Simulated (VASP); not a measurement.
# CuPt7 (Fm-3m) in VASP: a series of runs

CuPt7 is run at these levels: r2SCAN; tasks: single point.

Everything below comes from runs of VASP 6.6.1. Logs are shortened: lines on timing, memory, paths and dates and some standing lists are left out, and cuts for length are marked.

## Step 1: The cell of the first run

The structure is cubic, space group Fm-3m (No. 225). Conventional cell: a = 7.789 Å, b = 7.789 Å, c = 7.789 Å, α = 90.00°, β = 90.00°, γ = 90.00°. Within 3.6 Å of Cu (site symmetry m-3m) lie 12 Pt at 2.75 Å. Within 3.6 Å of Pt (site symmetry m-3m) lie 12 Pt at 2.75 Å. Pt (site symmetry mmm) has 2 Cu at 2.75 Å and 10 Pt at 2.75 Å within 3.6 Å.

## Step 2: Single point, r2SCAN

POSCAR reads:

```
CuPt7
1.0
    0.0000000000      3.8945500000      3.8945500000
    3.8945500000      0.0000000000      3.8945500000
    3.8945500000      3.8945500000      0.0000000000
Cu Pt
1 7
Direct
    0.0000000000      0.0000000000      0.0000000000
    0.5000000000      0.5000000000      0.5000000000
    0.5000000000      0.0000000000      0.0000000000
    0.5000000000      0.0000000000      0.5000000000
    0.0000000000      0.5000000000      0.5000000000
    0.0000000000      0.5000000000      0.0000000000
    0.5000000000      0.5000000000      0.0000000000
    0.0000000000      0.0000000000      0.5000000000
```

INCAR.step1 reads:

```
SYSTEM = CuPt7
PREC = Accurate ; ENCUT = 660
ISMEAR = 0 ; SIGMA = 0.1
LREAL = .False. ; LASPH = .True.
NELM = 120 ; NBANDS = 50
GGA = PE ; ALGO = Normal
EDIFF = 1E-5 ; LWAVE = .True.
LCHARG = .False. ; GGA_COMPAT = .False.
```

INCAR.step2 reads:

```
SYSTEM = CuPt7
PREC = Accurate ; ENCUT = 660
EDIFF = 1E-6 ; ISMEAR = 0
SIGMA = 0.1 ; LREAL = .False.
LASPH = .True. ; NELM = 120
ALGO = Normal ; ISIF = 2
LWAVE = .False. ; LCHARG = .False.
METAGGA = R2SCAN ; LMIXTAU = .True.
NBANDS = 50 ; ISTART = 1
GGA_COMPAT = .False.
```

KPOINTS reads:

```
regular mesh
0
Gamma
  4 4 4
  0 0 0
```

Potentials or basis: VASP PAW PBE potentials, release 64 (Cu, Pt).

Run with:

```bash
$ cat potpaw_PBE.64/Cu/POTCAR potpaw_PBE.64/Pt/POTCAR > POTCAR
$ cp INCAR.step1 INCAR
$ mpirun -np 1 vasp_std > vasp.out
$ cp INCAR.step2 INCAR
$ mpirun -np 1 vasp_std > vasp.out
```

OUTCAR:

```text
SYSTEM = CuPt7
   PREC = Accurate
   ENCUT = 660
   EDIFF = 1E-6
   ISMEAR = 0
   LREAL = .False.
   LASPH = .True.
   NELM = 120
   ISIF = 2
   METAGGA = R2SCAN
   ISTART = 1

 ion  position               nearest neighbor table
   1  0.000  0.000  0.000-   3 2.75   6 2.75   8 2.75   4 2.75   5 2.75   8 2.75   5 2.75   6 2.75
                             7 2.75   3 2.75   4 2.75   7 2.75
   2  0.500  0.500  0.500-   4 2.75   5 2.75   7 2.75   3 2.75   6 2.75   7 2.75   3 2.75   4 2.75
                             8 2.75   5 2.75   6 2.75   8 2.75
   3  0.500  0.000  0.000-   1 2.75   4 2.75   7 2.75   2 2.75   4 2.75   8 2.75   2 2.75   6 2.75
                             7 2.75   1 2.75   6 2.75   8 2.75
   4  0.500  0.000  0.500-   2 2.75   3 2.75   8 2.75   1 2.75   3 2.75   7 2.75   2 2.75   5 2.75
                             7 2.75   1 2.75   5 2.75   8 2.75
   5  0.000  0.500  0.500-   2 2.75   6 2.75   8 2.75   1 2.75   6 2.75   7 2.75   1 2.75   4 2.75
                             8 2.75   2 2.75   4 2.75   7 2.75
   6  0.000  0.500  0.000-   1 2.75   5 2.75   7 2.75   2 2.75   5 2.75   8 2.75   1 2.75   3 2.75
                             8 2.75   2 2.75   3 2.75   7 2.75
   7  0.500  0.500  0.000-   2 2.75   3 2.75   6 2.75   2 2.75   4 2.75   5 2.75   1 2.75   3 2.75
                             4 2.75   1 2.75   5 2.75   6 2.75
   8  0.000  0.000  0.500-   1 2.75   4 2.75   5 2.75   1 2.75   3 2.75   6 2.75   2 2.75   5 2.75
                             6 2.75   2 2.75   3 2.75   4 2.75

  LATTYP: Found a face centered cubic cell.
 ALAT       =     7.7891000000

  Lattice vectors:

 A1 = (   0.0000000000,   3.8945500000,   3.8945500000)
 A2 = (   3.8945500000,   0.0000000000,   3.8945500000)
 A3 = (   3.8945500000,   3.8945500000,   0.0000000000)

Analysis of symmetry for initial positions (statically):
=====================================================================
 Subroutine PRICEL returns:
 Original cell was already a primitive cell.

 Routine SETGRP: Setting up the symmetry group for a
 face centered cubic supercell.

 Subroutine GETGRP returns: Found 48 space group operations
 (whereof 48 operations were pure point group operations)
 out of a pool of 48 trial point group operations.

The static configuration has the point symmetry O_h .

Analysis of symmetry for dynamics (positions and initial velocities):
=====================================================================
 Subroutine PRICEL returns:
 Original cell was already a primitive cell.

 Routine SETGRP: Setting up the symmetry group for a
 face centered cubic supercell.

 Subroutine GETGRP returns: Found 48 space group operations
 (whereof 48 operations were pure point group operations)
 out of a pool of 48 trial point group operations.

The dynamic configuration has the point symmetry O_h .

 Subroutine INISYM returns: Found 48 space group operations
 (whereof 48 operations are pure point group operations),
 and found     1 'primitive' translations

----------------------------------------------------------------------------------------

                                     Primitive cell

  volume of cell :     118.1413

  direct lattice vectors                    reciprocal lattice vectors
     0.000000000  3.894550000  3.894550000    -0.128384537  0.128384537  0.128384537
     3.894550000  0.000000000  3.894550000     0.128384537 -0.128384537  0.128384537
     3.894550000  3.894550000  0.000000000     0.128384537  0.128384537 -0.128384537

  length of vectors
     5.507725429  5.507725429  5.507725429     0.222368542  0.222368542  0.222368542

  position of ions in fractional coordinates (direct lattice)
     0.000000000  0.000000000  0.000000000
     0.500000000  0.500000000  0.500000000
     0.500000000  0.000000000  0.000000000
     0.500000000  0.000000000  0.500000000
     0.000000000  0.500000000  0.500000000
     0.000000000  0.500000000  0.000000000
     0.500000000  0.500000000  0.000000000
     0.000000000  0.000000000  0.500000000

  ion indices of the primitive-cell ions
   primitive index   ion index
                 1           1
                 2           2
                 3           3
                 4           4
                 5           5
                 6           6
                 7           7
                 8           8

----------------------------------------------------------------------------------------

 KPOINTS: regular mesh

Automatic generation of k-mesh.
 Grid dimensions read from file:
 generate k-points for:    4    4    4

 Generating k-lattice:

  Cartesian coordinates                     Fractional coordinates (reciprocal lattice)
    -0.032096134  0.032096134  0.032096134     0.250000000  0.000000000  0.000000000
     0.032096134 -0.032096134  0.032096134     0.000000000  0.250000000  0.000000000
     0.032096134  0.032096134 -0.032096134     0.000000000  0.000000000  0.250000000

  Length of vectors
     0.055592135  0.055592135  0.055592135

  Shift w.r.t. Gamma in fractional coordinates (k-lattice)
     0.000000000  0.000000000  0.000000000

 Subroutine IBZKPT returns following result:
 ===========================================

 Found      8 irreducible k-points:

 Following reciprocal coordinates:
            Coordinates               Weight
  0.000000  0.000000  0.000000      1.000000
  0.250000  0.000000  0.000000      8.000000
  0.500000  0.000000  0.000000      4.000000
  0.250000  0.250000  0.000000      6.000000
  0.500000  0.250000  0.000000     24.000000
 -0.250000  0.250000  0.000000     12.000000
  0.500000  0.500000  0.000000      3.000000
 -0.250000  0.500000  0.250000      6.000000
   k-points           NKPTS =      8   k-points in BZ     NKDIM =      8   number of bands    NBANDS=     50
   number of dos      NEDOS =    301   number of ions     NIONS =      8
   total plane-waves  NPLWV = 110592
   dimension x,y,z NGX =    48 NGY =   48 NGZ =   48
   dimension x,y,z NGXF=    96 NGYF=   96 NGZF=   96
   ions per type =               1   7
   NGX,Y,Z   is equivalent  to a cutoff of  14.49, 14.49, 14.49 a.u.
   NGXF,Y,Z  is equivalent  to a cutoff of  28.98, 28.98, 28.98 a.u.
 SYSTEM =  CuPt7
   PREC   = accura    normal or accurate (medium, high low for compatibility)
   ISTART =      1    job   : 0-new  1-cont  2-samecut
   ICHARG =      0    charge: 1-file 2-atom 10-const
   ISPIN  =      1    spin polarized calculation?
   LNONCOLLINEAR =      F non collinear calculations
   LSORBIT =      F    spin-orbit coupling
   LASPH  =      T    aspherical Exc in radial PAW
   ENCUT  =  660.0 eV  48.51 Ry    6.96 a.u.  11.54 11.54 11.54*2*pi/ulx,y,z
   NELM   =    120;   NELMIN=  2; NELMDL=  0     # of ELM steps
   EDIFF  = 0.1E-05   stopping-criterion for ELM
   LREAL  =      F    real-space projection
   EDIFFG = 0.1E-04   stopping-criterion for IOM
   NSW    =      0    number of steps for IOM
   IBRION =     -1    ionic relax: 0-MD 1-quasi-New 2-CG
   NFREE  =      0    steps in history (QN), initial steepest desc. (CG)
   ISIF   =      2    stress and relaxation
   ISYM   =      2    0-nonsym 1-usesym 2-fastsym
   POTIM  = 0.5000    time-step for ionic-motion
   TEBEG  =    0.0;   TEEND  =   0.0 temperature during run
   PSTRESS=    0.0 pullay stress
   NELECT =      81.0000    total number of electrons
   NUPDOWN=      -1.0000    fix difference up-down
   EMIN   =  10.00;   EMAX   =-10.00  energy-range for DOS
   EFERMI =   0.00;   METHOD = LEGACY
   ISMEAR =     0;   SIGMA  =   0.10  broadening in eV -4-tet -1-fermi 0-gaus
   EFERMI_NEDOS =   21; number of points for ismear=-14 and -15
   IALGO  =     38    algorithm
   IMIX   =      4    mixing-type and parameters
     AMIX     =   0.40;   BMIX     =  1.00
     AMIX_MAG =   1.60;   BMIX_MAG =  1.00
  volume/ion in A,a.u.               =      14.77        99.66
  Fermi-wavevector in a.u.,A,eV,Ry     =   1.443563  2.727939 28.352848  2.083876
  Thomas-Fermi vector in A             =   2.561957
   LORBIT       =      0    0 simple, 1 ext, 2 COOP (PROOUT), +10 PAW based schemes
   METAGGA = R2SCAN    functional components
   LHFCALC =     F    Hartree Fock is set to
   AEXX    =    0.0000 exact exchange contribution
   IVDW    =     0    specifies the selected vdW correction
   LEPSILON=     F    determine dielectric tensor
   LRPA    =     F    only Hartree local field effects (RPA)
 non-spin polarized calculation
 Gauss-broadening in eV      SIGMA  =   0.10
  energy-cutoff  :      660.00
  volume of cell :      118.14
 maximum number of plane-waves:      4573
 NGX is ok and might be reduce to    48
   NGX = 23   NGY = 23   NGZ = 23

 number of electron      81.0000001 magnetization

 Free energy of the ion-electron system (eV)
  ---------------------------------------------------
  ext. energy  EPLUGINS =         0.00000000
  ---------------------------------------------------
  free energy    TOTEN  =      -371.89967125 eV

  energy without entropy =     -371.85911908  energy(sigma->0) =     -371.87939516

 E-fermi :  10.3244     XC(G=0): -14.4903

 val. band max:       10.2822010431   @ k =  -0.2500   0.2500   0.0000
 cond. band min:      10.4020398392   @ k =   0.5000   0.2500   0.0000
 fundamental gap:      0.1198387961
 Fermi energy:        10.3243914475

 k-point     1 :       0.0000    0.0000    0.0000
  band No.  band energies     occupation
      1       0.1323      2.00000
      2       2.9284      2.00000
      3       2.9563      2.00000
      4       2.9563      2.00000
      5       2.9563      2.00000
      6       3.4090      2.00000
[... 42 lines left out ...]
     49      16.4431      0.00000
     50      16.4431      0.00000

 k-point     2 :       0.2500    0.0000    0.0000
  band No.  band energies     occupation
      1       0.7593      2.00000
      2       2.9886      2.00000
      3       3.3900      2.00000
      4       3.4000      2.00000
      5       3.4000      2.00000
      6       3.7882      2.00000
[... 310 lines left out ...]
 k-point     8 :      -0.2500    0.5000    0.2500
  band No.  band energies     occupation
      1       3.4268      2.00000
      2       3.4362      2.00000
      3       3.4362      2.00000
      4       4.0129      2.00000
      5       4.9398      2.00000
      6       4.9398      2.00000
[... 42 lines left out ...]
     49      19.6244      0.00000
     50      19.9608      0.00000

------------------------ aborting loop because EDIFF is reached ----------------------------------------

  FORCE on cell =-STRESS in cart. coord.  units (eV):
  Direction    XX          YY          ZZ          XY          YZ          ZX
  --------------------------------------------------------------------------------------
  -------------------------------------------------------------------------------------
  Total        1.5594275      1.5594275      1.5594275      0.0000000      0.0000000     -0.0000000
  in kB       21.1482247     21.1482247     21.1482247      0.0000000      0.0000000     -0.0000000
  external PRESSURE =      21.1482247 kB  Pullay stress =       0.0000000 kB

 VOLUME and BASIS-vectors are now :
 -----------------------------------------------------------------------------
  energy-cutoff  :      660.00
  volume of cell :      118.14
      direct lattice vectors                 reciprocal lattice vectors
     0.000000000  3.894550000  3.894550000    -0.128384537  0.128384537  0.128384537
     3.894550000  0.000000000  3.894550000     0.128384537 -0.128384537  0.128384537
     3.894550000  3.894550000  0.000000000     0.128384537  0.128384537 -0.128384537

 POSITION                                       TOTAL-FORCE (eV/Angst)
 -----------------------------------------------------------------------------------
      0.00000      0.00000      0.00000        -0.000000     -0.000000     -0.000000
      3.89455      3.89455      3.89455        -0.000000     -0.000000      0.000000
      0.00000      1.94728      1.94728         0.000000      0.000000     -0.000000
      1.94728      3.89455      1.94728        -0.000000     -0.000000      0.000000
      3.89455      1.94728      1.94728         0.000000     -0.000000      0.000000
      1.94728      0.00000      1.94728        -0.000000     -0.000000      0.000000
      1.94728      1.94728      3.89455         0.000000      0.000000      0.000000
      1.94728      1.94728      0.00000        -0.000000      0.000000      0.000000
 -----------------------------------------------------------------------------------
    total drift:                                0.000000      0.000000      0.000000

  FREE ENERGIE OF THE ION-ELECTRON SYSTEM (eV)
  ---------------------------------------------------
  free  energy   TOTEN  =      -371.8996712470 eV

  energy  without entropy=     -371.8591190750  energy(sigma->0) =     -371.87939516
```

It took 13 min on 1 thread of Oxide Virtual Turin-like, shared host; peak memory 0.35 GiB.

Results:

```yaml
Free_energy: -371.8997 eV
Pressure: 2.1 GPa
Band_gap_on_the_k_mesh: zero (an odd number of electrons rules out a gap without spin polarisation)
```

Levels at points of the mesh, in eV from the Fermi level:
```csv
k point,band 39,band 40,band 41,band 42,band 43,band 44
"(0.00, 0.00, 0.00)",0.32,0.45,0.45,0.45,0.82,0.82
"(0.50, 0.00, 0.00)",0.35,0.35,0.42,0.50,2.46,3.23
"(0.50, 0.50, 0.00)",-0.99,-0.70,-0.20,0.82,1.62,1.87
```

Caveat: the PAW data sets were made with another functional, which shifts forces and pressure a little; spin-orbit coupling is left out, which moves the levels of the heavy elements.

## Step 3: Single point, r2SCAN

This run uses another cell than the first one, of 14.87 Å³/atom.

POSCAR, as its differences from that of step 2:

```diff
@@ -2,5 +2,5 @@
 1.0
-    0.0000000000      3.8945500000      3.8945500000
-    3.8945500000      0.0000000000      3.8945500000
-    3.8945500000      3.8945500000      0.0000000000
+    0.0000000000      3.9031733624      3.9031733624
+    3.9031733624      0.0000000000      3.9031733624
+    3.9031733624      3.9031733624      0.0000000000
 Cu Pt
```

INCAR.step1 reads:

```
SYSTEM = CuPt7
PREC = Accurate
ENCUT = 660
ISMEAR = 0
SIGMA = 0.1
LREAL = .FALSE.
LASPH = .TRUE.
NELM = 120
NBANDS = 50
GGA = PE
ALGO = Normal
EDIFF = 1E-5
LWAVE = .TRUE.
LCHARG = .FALSE.
GGA_COMPAT = .FALSE.
```

INCAR.step2 reads:

```
SYSTEM = CuPt7
PREC = Accurate
ENCUT = 660
EDIFF = 1E-6
ISMEAR = 0
SIGMA = 0.1
LREAL = .FALSE.
LASPH = .TRUE.
NELM = 120
ALGO = Normal
ISIF = 2
LWAVE = .FALSE.
LCHARG = .FALSE.
METAGGA = R2SCAN
LMIXTAU = .TRUE.
NBANDS = 50
ISTART = 1
GGA_COMPAT = .FALSE.
```

KPOINTS reads:

```
Automatic mesh
0
G
  8 8 8
  0 0 0
```

Potentials or basis: VASP PAW PBE potentials, release 64 (Cu, Pt).

Run with:

```bash
$ cat potpaw_PBE.64/Cu/POTCAR potpaw_PBE.64/Pt/POTCAR > POTCAR
$ cp INCAR.step1 INCAR
$ mpirun -np 1 vasp_std > vasp.out
$ cp INCAR.step2 INCAR
$ mpirun -np 1 vasp_std > vasp.out
```

It took 37 min on 1 thread of Oxide Virtual Turin-like, shared host; peak memory 0.44 GiB.

The run converged. Its results:

- Free energy: -372.0653 eV
- Pressure: 0.7 GPa
- Band gap on the k mesh: zero (an odd number of electrons rules out a gap without spin polarisation)

Levels at points of the mesh, in eV from the Fermi level:
```
           k point  band 38  band 39  band 40  band 41  band 42  band 43  band 44  band 45
(0.00, 0.00, 0.00)     0.20     0.20     0.34     0.34     0.34     0.70     0.70     0.70
(0.50, 0.00, 0.00)    -0.56     0.24     0.24     0.30     0.38     2.32     3.09     3.09
(0.50, 0.50, 0.00)    -1.53    -1.10    -0.80    -0.33     0.70     1.51     1.74     2.16
```

Caveat: the PAW data sets were made with another functional, which shifts forces and pressure a little; spin-orbit coupling is left out, which moves the levels of the heavy elements.

The gap in the log of VASP goes by the Fermi energy; the results here count the filled bands.